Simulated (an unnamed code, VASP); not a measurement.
# WS2 (Tungstenite) in two plane-wave programs, part 2 of 2

Aim: how closely do two programs agree when they are given the same cell, functional and k mesh? The cell is taken from a series of runs on this material, whose earlier steps may have relaxed, scaled, displaced or heated it; both programs get it as it stands.

VASP 6.6.1 and the unnamed code.

So far. Step 2 (unnamed code: single point, r2SCAN): The run ends at a pressure of 2.09 GPa, with forces up to 0.44 eV/Å.

## (6) VASP: single point, r2SCAN with rVV10

Level of this step: r2SCAN with rVV10, no spin polarisation; plane waves and PAW (W, S) (VASP).

With cell and atoms fixed, the geometry can't cause a difference; cores, projectors, grids and the points listed under the comparison can.

Contents of INCAR:

```
SYSTEM = WS2
PREC = Accurate
ENCUT = 660
EDIFF = 1E-06
NELM = 120
ISMEAR = 0
SIGMA = 0.01
LREAL = .FALSE.
ALGO = Normal
METAGGA = R2SCAN
LUSE_VDW = .TRUE.
IVDW_NL = 2
BPARAM = 11.95
CPARAM = 0.0093
LASPH = .TRUE.
NBANDS = 24
LORBIT = 11
LWAVE = .FALSE.
LCHARG = .FALSE.
ISIF = 2
GGA_COMPAT = .FALSE.
EFERMI = MIDGAP
LMIXTAU = .TRUE.
KPAR = 2
```

Contents of POSCAR:

```
WS2
1.0
    3.1800000000      0.0000000000      0.0000000000
   -1.5900000000      2.7539607840      0.0000000000
    0.0000000000      0.0000000000     11.6000000000
W S
2 4
Direct
    0.3333333332      0.6666666668      0.2887931034
    0.6666666666      0.3333333334      0.7887931034
    0.3333333332      0.6666666668      0.6540948276
    0.6666666666      0.3333333334      0.1540948275
    0.3333333332      0.6666666668      0.9234913792
    0.6666666666      0.3333333334      0.4234913792
```

Contents of KPOINTS:

```
Automatic mesh
0
Gamma
12 12 2
0 0 0
```

The projector-augmented-wave data sets are W and S (PBE family, release 64).

Started as:

```bash
$ mpirun -np 2 vasp_std
```

Numbers of over 12 decimals in the logs are rounded to 6 here.

Output:

```text
[banner, memory and clock lines left out]
running    2 mpi-ranks, on    1 nodes
[...]
|                                                                             |
|               ----> ADVICE to this user running VASP <----                  |
|                                                                             |
|     You have switched on vdW-DFT.                                           |
|     This routine was written and supplied by Jiri Klimes. We recommend      |
|     that you carefully read and cite the following publications:            |
|       J. Klimes, D.R. Bowler, A. Michelides                                 |
|          J. Phys.: Cond Matt. 22 022201 (2010)                              |
|       J. Klimes, D.R. Bowler, A. Michelides                                 |
|          Phys. Rev. B. 83, 195131 (2011)                                    |
|     and references therein.                                                 |
|                                                                             |

[...]
Total rVV10 correction in eV:      0.6131692    47.2063435
Total rVV10 correction in eV:      0.6131692    47.2063435
DAV:  16    -0.139497747319E+03   -0.10265E-04   -0.31998E-05  2296   0.631E-02    0.165E-02
Total rVV10 correction in eV:      0.6131594    47.2063435
Total rVV10 correction in eV:      0.6131594    47.2063435
DAV:  17    -0.139497757113E+03   -0.97931E-05   -0.26720E-05  2184   0.501E-02    0.900E-03
Total rVV10 correction in eV:      0.6131772    47.2063435
Total rVV10 correction in eV:      0.6131772    47.2063435
DAV:  18    -0.139497759633E+03   -0.25206E-05   -0.75329E-06  2232   0.318E-02    0.651E-03
Total rVV10 correction in eV:      0.6131733    47.2063435
Total rVV10 correction in eV:      0.6131733    47.2063435
DAV:  19    -0.139497761398E+03   -0.17649E-05   -0.96679E-07  1440   0.712E-03    0.420E-03
Total rVV10 correction in eV:      0.6131742    47.2063435
Total rVV10 correction in eV:      0.6131742    47.2063435
DAV:  20    -0.139497761508E+03   -0.10962E-06   -0.52622E-07  1336   0.665E-03
Total rVV10 correction in eV:      0.6131573    47.2063435
Total rVV10 correction in eV:      0.6131573    47.2063435
Total rVV10 correction in eV:      0.6131728    47.2063435
Total rVV10 correction in eV:      0.6131728    47.2063435
   1 F= -.13949776E+03 E0= -.13949776E+03  d E =0.000000E+00
```

Hardware: 2 MPI ranks of AMD EPYC 9R45 (Zen 5), shared host.

Parts of OUTCAR (step 6):

```text
  Total       -0.7784857     -0.7784857      2.1191800     -0.0000000      0.0000000     -0.0000000
  in kB      -12.2777372    -12.2777372     33.4222413     -0.0000000      0.0000000     -0.0000000
  external PRESSURE =       2.9555889 kB  Pullay stress =       0.0000000 kB

 POSITION                                       TOTAL-FORCE (eV/Angst)
 -----------------------------------------------------------------------------------
     -0.00000      1.83597      3.35000         0.000000     -0.000000      0.000000
      1.59000      0.91799      9.15000         0.000000     -0.000000      0.000000
     -0.00000      1.83597      7.58750        -0.000000     -0.000000      0.426274
      1.59000      0.91799      1.78750         0.000000      0.000000      0.426274
     -0.00000      1.83597     10.71250        -0.000000     -0.000000     -0.426274
      1.59000      0.91799      4.91250         0.000000      0.000000     -0.426274
 -----------------------------------------------------------------------------------
    total drift:                                0.000001     -0.000001      0.000014

  FREE ENERGIE OF THE ION-ELECTRON SYSTEM (eV)
  ---------------------------------------------------
  free  energy   TOTEN  =      -139.4977615077 eV

  energy  without entropy=     -139.4977615077  energy(sigma->0) =     -139.49776151

[... 2 parts as in an earlier step ...]

[... 1 further part left out ...]
[key lines of the parts left out:]
E-fermi :   7.4614
```

The run ends at a pressure of 0.30 GPa, with forces up to 0.43 eV/Å.

## (7) the unnamed code: single point, r2SCAN with rVV10

The same cell, functional and mesh now go to the unnamed code, which takes its cutoff from its data sets.

The cell is taken from a series of runs on this material, whose earlier steps may have relaxed, scaled, displaced or heated it; both programs get it as it stands.

Contents of input.yaml:

```yaml
crystal:
  lattice:
    - [3.18, 0.0, 0.0]
    - [-1.59, 2.753960784, 0.0]
    - [0.0, 0.0, 11.6]
  atoms:
    - { symbol: W, position: [0.3333333333, 0.6666666667, 0.2887931034] }
    - { symbol: W, position: [0.6666666667, 0.3333333333, 0.7887931034] }
    - { symbol: S, position: [0.3333333333, 0.6666666667, 0.6540948276] }
    - { symbol: S, position: [0.6666666667, 0.3333333333, 0.1540948276] }
    - { symbol: S, position: [0.3333333333, 0.6666666667, 0.9234913793] }
    - { symbol: S, position: [0.6666666667, 0.3333333333, 0.4234913793] }
kpoints:
  mp_grid: { grid: [12, 12, 2] }
hamiltonian:
  xc: r2scan
  pseudopotentials: { kind: paw, source: dft }
  dispersion: rvv10
scf:
  occupations: { method: fixed }
  n_extra_bands: 6
  convergence: { dr2_threshold: 1.0e-09 }
output:
  eigenvalues: true
  forces: true
  stress: true
```

Started as:

```bash
$ dft run input.yaml --threads 16 --pin off --max-ram 73728MiB --backend cpu --events-out ev --progress --plain --runs-dir out
```

Output:

```text
[...]
Crystal: 6 atoms, lattice volume = 101.588 Å³
Basis set: ecut = 950 eV, 6629 PW (Γ), exchange–correlation on 144×144×540 points (64 copies of the dense FFT grid, shifted against one another)
Bands: 46, of which v1, the nominal top of the filled ones, is band 40 counted from 1 (39 counted from 0)
Symmetry: 24 space group operations
[...]
k-points: 38 of 288
[...]
k-point 0: bands = [... 36 lower, 11.6620, 12.8879, 13.1248, 14.3439, 16.3436, 16.3436, 16.4091, 16.4091, ... 2 higher]
  k-point 1: bands = [... 36 lower, 11.5945, 11.5945, 14.0757, 14.0757, 16.3670, 16.3670, 16.3670, 16.3670, ... 2 higher]
  k-point 2: bands = [... 36 lower, 11.6839, 12.8984, 13.1035, 13.9814, 16.2188, 16.3353, 16.3727, 16.4307, ... 2 higher]
  k-point 37: bands = [... 36 lower, 10.8096, 10.8096, 13.3024, 13.3024, 15.2942, 15.2942, 16.7472, 16.7472, ... 2 higher]
[key lines of the parts left out:]
SCF converged after 10 iterations
Free energy (F): -39405.049882 eV
Fermi energy:    14.343866 eV
P = ⅓ Tr σ = 0.7363 GPa (7.363 kbar)
```

Run time: 6.2 s. Hardware: 16 threads of Arm Neoverse V2, shared host; peak memory 2.6 GiB.

The run ends at a pressure of 0.74 GPa, with forces up to 0.39 eV/Å.

## (8) Differences

What differs besides the data sets and the points named for the pairs above, as far as they apply: the data sets hold 80 valence electrons in the unnamed code (on PAW files that the input asks for by source) and 36 in VASP. Total energies have different zeros and are not compared.

The two programs side by side:

```tsv
quantity	unnamed code	VASP	difference
pressure (GPa)	0.74	0.30	+0.44
gap on the k mesh (eV)	0.727	0.747	-0.019
```

Forces (eV/Å; atoms numbered as in POSCAR):

```tsv
atom	unnamed code x, y, z	VASP x, y, z
W1	0.000, 0.000, 0.000	0.000, 0.000, 0.000
W2	0.000, 0.000, 0.000	0.000, 0.000, 0.000
S3	0.000, 0.000, 0.387	0.000, 0.000, 0.426
S4	0.000, 0.000, 0.387	0.000, 0.000, 0.426
S5	0.000, 0.000, -0.387	0.000, 0.000, -0.426
S6	0.000, 0.000, -0.387	0.000, 0.000, -0.426
```

The forces differ by 18 meV/Å r.m.s., which is 9.1 % of the r.m.s. force of 0.201 eV/Å (both taken over all components). A gap on the mesh is an upper bound, since the band edges may lie between its points; neither run holds spin-orbit coupling, which can move the band edges of a compound of W.

## (9) VASP: single point, r2SCAN with D4

With cell and atoms fixed, the geometry can't cause a difference; cores, projectors, grids and the points listed under the comparison can.

Changes to INCAR since step 6:

```diff
@@ -10,6 +10,7 @@
 METAGGA = R2SCAN
-LUSE_VDW = .TRUE.
-IVDW_NL = 2
-BPARAM = 11.95
-CPARAM = 0.0093
+IVDW = 13
+VDW_S6 = 1
+VDW_S8 = 0.6018749
+VDW_A1 = 0.51559235
+VDW_A2 = 5.77342911
 LASPH = .TRUE.
```

POSCAR is that of step 6.

KPOINTS is that of step 6.

Started as:

```bash
$ mpirun -np 2 vasp_std
```

Output:

```text
[banner, memory and clock lines left out]
running    2 mpi-ranks, on    1 nodes
[...]
[... a notice as in an earlier step ...]

 LDA part: xc-table for (None), standard interpolation
 POSCAR, INCAR and KPOINTS ok, starting setup
[...]
entering main loop
       N       E                     dE             d eps       ncg     rms          rms(c)
[... 20 cycles as in an earlier step ...]
   1 F= -.14110848E+03 E0= -.14110848E+03  d E =0.000000E+00
```

Parts of OUTCAR (step 9):

```text
  Edisp (eV):   -0.99586

  Total      -1.00944    -1.00944     1.78956     0.00000     0.00000     0.00000
  in kB     -15.92021   -15.92021    28.22374     0.00000     0.00000     0.00000
  external pressure =       -1.21 kB  Pullay stress =        0.00 kB

 POSITION                                       TOTAL-FORCE (eV/Angst)
 -----------------------------------------------------------------------------------
     -0.00000      1.83597      3.35000        -0.000000      0.000000      0.000000
      1.59000      0.91799      9.15000         0.000000      0.000000      0.000000
     -0.00000      1.83597      7.58750        -0.000000      0.000000      0.499383
      1.59000      0.91799      1.78750         0.000000     -0.000000      0.499383
     -0.00000      1.83597     10.71250        -0.000000      0.000000     -0.499383
      1.59000      0.91799      4.91250         0.000000     -0.000000     -0.499383
 -----------------------------------------------------------------------------------
    total drift:                                0.000001     -0.000001      0.000013

  FREE ENERGIE OF THE ION-ELECTRON SYSTEM (eV)
  ---------------------------------------------------
  free  energy   TOTEN  =      -141.1084775835 eV

  energy  without entropy=     -141.1084775835  energy(sigma->0) =     -141.10847758

[... 2 parts as in an earlier step ...]

[... 1 further part left out ...]
[key lines of the parts left out:]
E-fermi :   7.4703
```

The run ends at a pressure of -0.12 GPa, with forces up to 0.50 eV/Å.

## (10) the unnamed code: single point, r2SCAN with D4

The same cell, functional and mesh now go to the unnamed code, which takes its cutoff from its data sets.

The cell is taken from a series of runs on this material, whose earlier steps may have relaxed, scaled, displaced or heated it; both programs get it as it stands.

Changes to input.yaml since step 7:

```diff
@@ -17,3 +17,3 @@
   pseudopotentials: { kind: paw, source: dft }
-  dispersion: rvv10
+  dispersion: d4
 scf:
```

Started as:

```bash
$ dft run input.yaml --threads 16 --pin off --max-ram 73728MiB --backend cpu --events-out ev --progress --plain --runs-dir out
```

Output:

```text
[...]
Crystal: 6 atoms, lattice volume = 101.588 Å³
Basis set: ecut = 950 eV, 6629 PW (Γ), exchange–correlation on 144×144×540 points (64 copies of the dense FFT grid, shifted against one another)
Bands: 46, of which v1, the nominal top of the filled ones, is band 40 counted from 1 (39 counted from 0)
Symmetry: 24 space group operations
[...]
k-points: 38 of 288
[...]
k-point 0: bands = [... 36 lower, 11.6710, 12.9085, 13.1305, 14.3511, 16.3520, 16.3520, 16.4192, 16.4192, ... 2 higher]
  k-point 1: bands = [... 36 lower, 11.6037, 11.6037, 14.0836, 14.0836, 16.3772, 16.3772, 16.3772, 16.3772, ... 2 higher]
  k-point 2: bands = [... 36 lower, 11.6943, 12.9180, 13.1084, 13.9903, 16.2282, 16.3494, 16.3829, 16.4434, ... 2 higher]
  k-point 37: bands = [... 36 lower, 10.8188, 10.8188, 13.3209, 13.3209, 15.3091, 15.3091, 16.7802, 16.7802, ... 2 higher]
[key lines of the parts left out:]
SCF converged after 10 iterations
Free energy (F): -39413.755190 eV
Fermi energy:    14.351133 eV
P = ⅓ Tr σ = 0.6976 GPa (6.976 kbar)
```

Run time: 5.2 s. Hardware: 16 threads of Arm Neoverse V2, shared host; peak memory 2.5 GiB.

The run ends at a pressure of 0.70 GPa, with forces up to 0.43 eV/Å.

## (11) Differences

What differs besides the data sets and the points named for the pairs above, as far as they apply: the data sets hold 80 valence electrons in the unnamed code (on PAW files that the input asks for by source) and 36 in VASP. Total energies have different zeros and are not compared.

Compared:

```tsv
quantity	unnamed code	VASP	difference
pressure (GPa)	0.70	-0.12	+0.82
gap on the k mesh (eV)	0.746	0.766	-0.020
```

Forces (eV/Å; atoms numbered as in POSCAR):

```tsv
atom	unnamed code x, y, z	VASP x, y, z
W1	0.000, 0.000, 0.000	0.000, 0.000, 0.000
W2	0.000, 0.000, 0.000	0.000, 0.000, 0.000
S3	0.000, 0.000, 0.435	0.000, 0.000, 0.499
S4	0.000, 0.000, 0.435	0.000, 0.000, 0.499
S5	0.000, 0.000, -0.435	0.000, 0.000, -0.499
S6	0.000, 0.000, -0.435	0.000, 0.000, -0.499
```

The forces differ by 30 meV/Å r.m.s., which is 12.9 % of the r.m.s. force of 0.235 eV/Å (both taken over all components). A gap on the mesh is an upper bound, since the band edges may lie between its points; neither run holds spin-orbit coupling, which can move the band edges of a compound of W.

## (12) Outcome

- r.m.s. force difference (single point, r2SCAN): 13 % of the r.m.s. force
- difference in pressure (single point, r2SCAN): 0.82 GPa
- r.m.s. force difference (single point, r2SCAN with rVV10): 9.1 % of the r.m.s. force
- r.m.s. force difference (single point, r2SCAN with D4): 13 % of the r.m.s. force
- difference in pressure (single point, r2SCAN with D4): 0.82 GPa

In words: The r.m.s. force difference is 13 % of the r.m.s. force (single point, r2SCAN with D4), beyond the 3 % picked in this series as the mark of a large difference. The data sets hold unlike numbers of valence electrons (80 in the unnamed code and 36 in VASP), so part of the differences may come from the potentials. Single point, r2SCAN, VASP with the data sets W_sv and S and a cutoff of 550 eV: r.m.s. force difference goes from 30 to 6.3 meV/Å; the difference in pressure goes from 0.82 to -0.14 GPa. What causes the difference of the single point, r2SCAN with rVV10 pair stays open here. What causes the difference of the single point, r2SCAN with D4 pair stays open here. 2 further pairs of this series are not shown here. Such differences can come from data sets, numerical settings and the points named under the comparisons, not from the functional's error against experiment.

[Lines on the potential files, build, host, timing and source positions are cut from VASP's logs without a mark.]

[Logs are printed without paths, hosts, clocks, repeated set-up lines and the standing remarks that a program may print on its own settings, such as how far it seeks lower states.]

[Hosts, paths, dates, database ids (printed as entryN), source tags and the programs' standing remarks are cut or masked in the printed files.]

[VASP runs that did not converge can be left out without a line of their own.]
